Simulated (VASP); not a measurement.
The system is HfTeSe.

```
CELL_PARAMETERS angstrom
3.88401 0.00000 0.00000
-1.94201 3.36365 0.00000
0.00000 0.00000 6.76958
ATOMIC_POSITIONS crystal
Hf 0.00000 0.00000 0.98177
Te 0.66667 0.33333 0.25072
Se 0.33333 0.66667 0.76752
```

The cell comes from a database or a generator and needn't be the stable form of this composition.

```yaml
Program: VASP 6.6.1
Task: relaxation of cell and atoms
Functional: PBEsol
Potentials_or_basis: VASP PAW PBE potentials, release 64 (Hf_pv, Te, Se)
Cutoff: 600 eV
k_mesh: 6 × 6 × 3
Occupations: fermi-dirac, width 0.05 eV
Spin: no spin polarisation
```

At the start: pressure -2.0 GPa; volume 29.48 Å³/atom.

Where does the relaxation end?

Over 23 steps the energy falls by 19.0 meV/atom and the volume is 26.84 Å³/atom (-8.9 %); space group P3m1 (No. 156, to 0.05 Å).

The path:
```
step  energy change (eV)  largest force (eV/Å)  pressure (GPa)  volume (Å³)
   1              0.0000                0.1287           -1.97        88.44
   2             -0.0208                0.5606            1.67        83.86
   3             -0.0261                0.4178            0.46        85.23
   4             -0.0418                0.2478            0.28        84.55
   5             -0.0423                0.2273            0.25        84.42
   6             -0.0442                0.0136           -0.49        84.91
   7             -0.0444                0.0537           -0.35        84.82
   8             -0.0457                0.1187           -0.09        84.31
   9             -0.0459                0.1700            0.05        84.04
  10             -0.0470                0.1639            0.06        83.78
  11             -0.0501                0.1460            0.09        83.01
  12             -0.0548                0.1088            0.20        81.47
  13             -0.0533                0.0391            0.65        78.42
  14             -0.0562                0.0924            0.38        80.34
  15             -0.0531                0.2121           -1.04        81.29
  16             -0.0569                0.0310           -0.06        80.63
  17             -0.0571                0.0268            0.01        80.55
  18             -0.0571                0.0146           -0.01        80.57
  19             -0.0571                0.0128            0.02        80.54
  20             -0.0571                0.0090            0.01        80.55
  21             -0.0571                0.0052           -0.04        80.57
  22             -0.0571                0.0055           -0.02        80.56
  23             -0.0571                0.0035           -0.02        80.53
```

Final structure:
```yaml
crystal:
  lattice:
    - [3.77454, 0.00000, 0.00000]
    - [-1.88727, 3.26884, 0.00000]
    - [0.00000, 0.00000, 6.52668]
  atoms:
    - { symbol: Hf, position: [0.00000, 0.00000, 0.98076] }
    - { symbol: Te, position: [0.66667, 0.33333, 0.26772] }
    - { symbol: Se, position: [0.33333, 0.66667, 0.75152] }
```

Caveat: the PAW data sets were made with another functional, which shifts forces and pressure a little; this functional lacks dispersion, which binds the layers, so the pressure and a relaxed spacing across them are unreliable.

Cost: the PBEsol cell relaxation behind this (3 atoms in its input) took 4.9 min on one MPI rank of Intel Xeon Platinum 8375C (Ice Lake). The command was `mpirun -np 1 vasp_std > vasp.out`. The host was shared, so the time is rough.
